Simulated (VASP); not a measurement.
# Li7CaNb8O24 (a cell with a defect) in VASP: single point with PBE

Aim: the single point of Li7CaNb8O24 (a cell with a defect) with PBE.

All numbers are computed with VASP 6.6.1; they aren't measurements. Logs are shortened: lines on timing, memory, paths and dates and some standing lists are left out, and cuts for length are marked.

## Step 1: The cell of the first run

The cell holds a defect, 40 atoms: a = 5.550 Å, b = 11.101 Å, c = 11.101 Å, α = 55.75°, β = 55.75°, γ = 55.75°.

## Step 2: Single point, PBE, collinear spin

Input file INCAR:

```
SYSTEM = Li7CaNb8O24
  ALGO = Normal
  EDIFF = 1E-6
  ENCUT = 650
  GGA = PE
  GGA_COMPAT = .False.
  ISIF = 2
  ISMEAR = 0
  ISPIN = 2
  LASPH = .True.
  LCHARG = .False.
  LMAXMIX = 4
  LORBIT = 11
  LREAL = Auto
  LWAVE = .False.
  MAGMOM = 0 0 0 0 0 0 0 0.11 0.1 0.13 0.14 0.13 0.13 0.16 0.15 -0.01 0 0 0 -0.01 0 -0.01 0 0 0 -0.01 0 -0.01 0 0 0.01 -0.01 0 -0.01 -0.01 0.01 0 -0.01 0 0
  NBANDS = 170
  NELECT = 280.0
  NELM = 200
  NUPDOWN = 2.0
  PREC = Accurate
  SIGMA = 0.01
```

Input file KPOINTS:

```
Automatic mesh
0
Gamma
  1 1 1
  0.25 0.25 0.25
```

Input file POSCAR:

```
Li7CaNb8O24
1.0
    2.5949501400      1.4981951600      4.6722232500
   -5.1899002700      2.9963903200      9.3444465000
    0.0000000000     -5.9927806400      9.3444465000
Li Nb O Ca
7 8 24 1
Direct
    0.7164349206      0.3633524459      0.3636800092
    0.2168041402      0.1145146965      0.1105889658
    0.7400614625      0.3634006706      0.8524284979
    0.2282269666      0.1147970749      0.6047254888
    0.7112936479      0.8603142005      0.3677633300
    0.2150682625      0.6108989024      0.1153212213
    0.7216154914      0.8523528471      0.8615825287
    1.0274702498      0.5026266553      0.4960380006
    0.5067507567      0.2503182884      0.2525865597
    0.9962902965      0.4970935313      1.0138169023
    0.5179612564      0.2417342205      0.7606372237
    0.9883498713      1.0139341151      0.5000854385
    0.5073936668      0.7635981952      0.2429028817
    1.0060545149      1.0035042930      1.0028984909
    0.4816262159      0.7535046819      0.7596283740
    0.2850543587      0.3191398516      0.4402268409
    0.6265568569      0.4448535410      0.1402327081
    0.8912458193      0.1434302733      0.3120409526
    0.3885598854      0.0701411316      0.3909346814
    0.7686618391      0.1942652314      0.0683990202
    0.1343780242      0.3854152799      0.1960834863
    0.2619436444      0.3207058187      0.9414628199
    0.6845483963      0.4235763000      0.6428460141
    0.9021298718      0.1344557763      0.8161043531
    0.3984336674      0.0613503906      0.8890120979
    0.7708700964      0.1919618711      0.5696464266
    0.1637814083      0.3896103124      0.6892218708
    0.2801843627      0.8377291428      0.4248923732
    0.6367116282      0.9474641584      0.1305295758
    0.8874623029      0.6388244149      0.3215881005
    0.3949855428      0.5726469088      0.3903042847
    0.7743837320      0.6907741316      0.0711078964
    0.1356189526      0.8865167931      0.1928203451
    0.2514670890      0.8212487041      0.9430795355
    0.6461629604      0.9387897209      0.6313883859
    0.8454058724      0.6422817979      0.8368936887
    0.3783769389      0.5662248667      0.8830079470
    0.7648279072      0.6868404889      0.5756711069
    0.1316805880      0.8817249355      0.6905906497
    0.2406466148      0.6168233399      0.6199709253
```

Potentials or basis: VASP PAW PBE potentials, release 64 (Li_sv, Nb_sv, O, Ca_sv).

Started as:

```sh
$ cat potpaw_PBE.64/Li_sv/POTCAR potpaw_PBE.64/Nb_sv/POTCAR potpaw_PBE.64/O/POTCAR potpaw_PBE.64/Ca_sv/POTCAR > POTCAR
$ mpirun -np 1 vasp_std > vasp.out
```

OUTCAR:

```text
SYSTEM = Li7CaNb8O24
   EDIFF = 1E-6
   ENCUT = 650
   GGA = PE
   ISIF = 2
   ISMEAR = 0
   ISPIN = 2
   LASPH = .True.
   LORBIT = 11
   LREAL = Auto
   NELECT = 280.0
   NELM = 200
   NUPDOWN = 2.0
   PREC = Accurate

 ion  position               nearest neighbor table
   1  0.716  0.363  0.364-  21 2.04  26 2.04  31 2.04
   2  0.217  0.115  0.111-  18 1.99  22 2.03  29 2.04
   3  0.740  0.363  0.852-  37 2.05  27 2.07  20 2.08  23 2.19
   4  0.228  0.115  0.605-  16 2.02  24 2.04  35 2.08  19 2.26
   5  0.711  0.860  0.368-  19 2.04  38 2.06  33 2.10  28 2.23
   6  0.215  0.611  0.115-  17 2.02  30 2.03  34 2.05
   7  0.722  0.852  0.862-  39 2.04  25 2.05  32 2.05  36 2.17
   8  0.027  0.503  0.496-  30 1.93  16 1.93  23 1.96  31 2.05  38 2.08  27 2.12
   9  0.507  0.250  0.253-  19 1.92  20 1.94  21 1.96  18 2.06  16 2.07  17 2.08
  10  0.996  0.497  0.014-  17 1.92  22 1.96  36 1.98  21 2.02  32 2.05  37 2.08
  11  0.518  0.242  0.761-  25 1.92  27 1.96  26 1.97  24 2.03  22 2.05  23 2.10
  12  0.988  0.014  0.500-  35 1.93  18 1.93  28 1.97  26 1.99  39 2.08  19 2.11
  13  0.507  0.764  0.243-  32 1.92  33 1.92  31 2.00  29 2.00  28 2.05  30 2.13
  14  0.006  0.004  0.003-  24 1.94  29 1.94  34 1.94  33 2.05  20 2.06  25 2.08
  15  0.482  0.754  0.760-  39 1.93  37 1.94  38 1.99  34 2.01  36 2.07  35 2.11
  16  0.285  0.319  0.440-   8 1.93   4 2.02   9 2.07
  17  0.627  0.445  0.140-  10 1.92   6 2.02   9 2.08
[... 9 lines left out ...]
  27  0.164  0.390  0.689-  11 1.96   3 2.07   8 2.12  40 2.41
  28  0.280  0.838  0.425-  12 1.97  13 2.05  40 2.20   5 2.23
  29  0.637  0.947  0.131-  14 1.94  13 2.00   2 2.04
  30  0.887  0.639  0.322-   8 1.93   6 2.03  13 2.13
  31  0.395  0.573  0.390-  13 2.00   1 2.04   8 2.05  40 2.44
  32  0.774  0.691  0.071-  13 1.92   7 2.05  10 2.05
  33  0.136  0.887  0.193-  13 1.92  14 2.05   5 2.10
  34  0.251  0.821  0.943-  14 1.94  15 2.01   6 2.05
  35  0.646  0.939  0.631-  12 1.93   4 2.08  15 2.11
  36  0.845  0.642  0.837-  10 1.98  15 2.07   7 2.17  40 2.19
  37  0.378  0.566  0.883-  15 1.94   3 2.05  10 2.08
  38  0.765  0.687  0.576-  15 1.99   5 2.06   8 2.08  40 2.56
  39  0.132  0.882  0.691-  15 1.93   7 2.04  12 2.08
  40  0.241  0.617  0.620-  36 2.19  28 2.20  23 2.21  27 2.41  31 2.44  38 2.56

  LATTYP: Found a base centered monoclinic cell.
 ALAT       =    15.1977748256
 B/A-ratio  =     0.6829815986
 C/A-ratio  =     0.3652177898
 COS(beta)  =    -0.0918250328

  Lattice vectors:

 A1 = (   7.7848504100,  -1.4981951600,  -4.6722232500)
 A2 = (   2.5949501400,   7.4909758000,  -4.6722232500)
 A3 = (   2.5949501400,   1.4981951600,   4.6722232500)

Analysis of symmetry for initial positions (statically):
=====================================================================
 Subroutine PRICEL returns:
 Original cell was already a primitive cell.

 Routine SETGRP: Setting up the symmetry group for a
 base centered monoclinic supercell.
[... 231 lines left out ...]

  energy without entropy =     -313.76898453  energy(sigma->0) =     -313.76898453

 E-fermi :   3.7983     XC(G=0): -10.8421

 val. band max:        6.8949286366   @ k =   0.2500   0.2500   0.2500
 cond. band min:       7.0880077623   @ k =   0.2500   0.2500   0.2500
 fundamental gap:      0.1930791257
 Fermi energy:         6.9847501448

 spin component 1

 k-point     1 :       0.2500    0.2500    0.2500
  band No.  band energies     occupation
      1     -50.5118      1.00000
      2     -50.4822      1.00000
      3     -50.4675      1.00000
      4     -50.4628      1.00000
      5     -50.4427      1.00000
      6     -50.4245      1.00000
[... 144 lines left out ...]
    151       8.0064      0.00000
    152       8.0561      0.00000
 Fermi energy:         3.7982576846

 spin component 2

 k-point     1 :       0.2500    0.2500    0.2500
  band No.  band energies     occupation
      1     -50.3876      1.00000
      2     -50.3280      1.00000
      3     -50.3119      1.00000
      4     -50.3116      1.00000
      5     -50.3047      1.00000
      6     -50.2519      1.00000
[... 144 lines left out ...]
    151       8.2194      0.00000
    152       8.2492      0.00000
 [bands above 152 left out]

------------------------ aborting loop because EDIFF is reached ----------------------------------------

  FORCE on cell =-STRESS in cart. coord.  units (eV):
  Direction    XX          YY          ZZ          XY          YZ          ZX
  --------------------------------------------------------------------------------------
  -------------------------------------------------------------------------------------
  Total       20.0948204     20.6577061     12.3362309     -0.3046620     -0.7877516     -0.8975033
  in kB       73.8520367     75.9207415     45.3378412     -1.1196872     -2.8951272     -3.2984843
  external PRESSURE =      65.0368731 kB  Pullay stress =       0.0000000 kB

 VOLUME and BASIS-vectors are now :
 -----------------------------------------------------------------------------
  energy-cutoff  :      650.00
  volume of cell :      435.95
      direct lattice vectors                 reciprocal lattice vectors
     2.594950140  1.498195160  4.672223250     0.192681930  0.111244964  0.071343623
    -5.189900270  2.996390320  9.344446500    -0.096340965  0.055622482  0.035671811
     0.000000000 -5.992780640  9.344446500     0.000000000 -0.111244964  0.035671811

 POSITION                                       TOTAL-FORCE (eV/Angst)
 -----------------------------------------------------------------------------------
     -0.02665     -0.01735     10.14106        -0.001162     -0.000941     -0.003861
     -0.03172      0.00521      3.11643        -0.000566     -0.005224     -0.006348
      0.03441     -2.91077     14.81898        -0.002963      0.004395     -0.001170
     -0.00355     -2.93808      7.78987        -0.001446     -0.000318      0.000309
     -2.61917      1.43957     14.79903         0.001766     -0.000177     -0.002384
     -2.61241      1.46161      7.79097        -0.001397      0.001820     -0.004672
[... 32 lines left out ...]
     -4.23436     -1.29928     15.30766         0.011019      0.011748     -0.001316
     -2.57679     -1.50657     12.68151        -0.006870      0.008131      0.004306
 -----------------------------------------------------------------------------------
    total drift:                               -0.012615     -0.002091     -0.003533

  FREE ENERGIE OF THE ION-ELECTRON SYSTEM (eV)
  ---------------------------------------------------
  free  energy   TOTEN  =      -313.7689845319 eV

  energy  without entropy=     -313.7689845319  energy(sigma->0) =     -313.76898453

 total charge

# of ion       s       p       d       tot
------------------------------------------
    1        2.015   0.049   0.000   2.064
    2        2.016   0.050   0.000   2.066
    3        2.014   0.046   0.000   2.059
    4        2.015   0.047   0.000   2.062
    5        2.014   0.046   0.000   2.060
    6        2.015   0.048   0.000   2.063
[... 32 lines left out ...]
   39        1.564   3.507   0.000   5.071
   40        2.040   5.889   0.350   8.279
--------------------------------------------------
tot         71.319 139.619  17.122 228.060

 magnetization (x)

# of ion       s       p       d       tot
------------------------------------------
    1       -0.000   0.000   0.000   0.000
    2       -0.000   0.000   0.000   0.000
    3       -0.000   0.000   0.000   0.000
    4       -0.000   0.000   0.000   0.000
    5       -0.000   0.000   0.000   0.000
    6       -0.000   0.000   0.000   0.000
[... 32 lines left out ...]
   39       -0.000  -0.003   0.000  -0.003
   40       -0.000   0.000   0.003   0.003
--------------------------------------------------
tot          0.008  -0.077   1.685   1.617
```

It took 12 min on 1 thread of Intel Xeon Platinum 8259CL at 2.50GHz (Skylake/Cascade Lake), shared host; peak memory 1.3 GiB.

What came out:

* Free energy: -313.7690 eV
* Largest force: 0.067 eV/Å
* Net moment: 2.00 μB per cell
* Site moments: Li +0.00; Nb +0.18, +0.17, +0.21, +0.23, +0.20, +0.26, +0.25 (each value once); O -0.01, +0.00, -0.00, -0.02 (each value once); Ca +0.00 μB
* Valence electrons inside the program's atomic spheres: Li 2.06, 2.07 (each value once); Nb 10.44, 10.43 (each value once); O 5.08, 5.07, 5.09, 5.10, 5.06 (each value once); Ca 8.28

Forces in eV/Å, atoms in the order of the input:
```
Li  -0.001 -0.001 -0.004
Li  -0.001 -0.005 -0.006
Li  -0.003  0.004 -0.001
Li  -0.001  0.000  0.000
Li   0.002  0.000 -0.002
Li  -0.001  0.002 -0.005
Li   0.004 -0.003 -0.005
Nb   0.000  0.005  0.001
Nb  -0.005 -0.003  0.036
Nb  -0.021 -0.023  0.006
Nb   0.000  0.029 -0.006
Nb  -0.003  0.000  0.007
Nb  -0.002 -0.015 -0.002
Nb   0.009  0.002 -0.009
Nb   0.007  0.004  0.028
O   -0.020  0.011  0.002
O    0.018  0.006 -0.004
O   -0.014 -0.015 -0.012
O   -0.014  0.010  0.002
O   -0.005 -0.011  0.001
O    0.015  0.013 -0.004
O   -0.008  0.008  0.008
O    0.059  0.021  0.023
O    0.000 -0.015 -0.001
O   -0.006  0.008  0.001
O    0.008 -0.015 -0.003
O    0.023 -0.004 -0.022
O   -0.025  0.059  0.003
O    0.016 -0.013 -0.008
O    0.004 -0.023  0.003
O   -0.015  0.019 -0.026
O   -0.006 -0.024  0.007
O    0.029  0.004  0.010
O   -0.004  0.017 -0.008
O    0.006  0.002 -0.006
O   -0.029 -0.056  0.005
O   -0.011  0.004 -0.003
O   -0.005 -0.020 -0.011
O    0.011  0.012 -0.001
Ca  -0.007  0.008  0.004
```

Caveat: the k points lie up to 1.14 Å⁻¹ apart; the cell carries a net charge on a neutralising background, which shifts energy and pressure; the cell is charged against a uniform background, so pressure and absolute levels hang on convention; the moment is held away from its start; the total moment is fixed, so each spin has its own Fermi level.
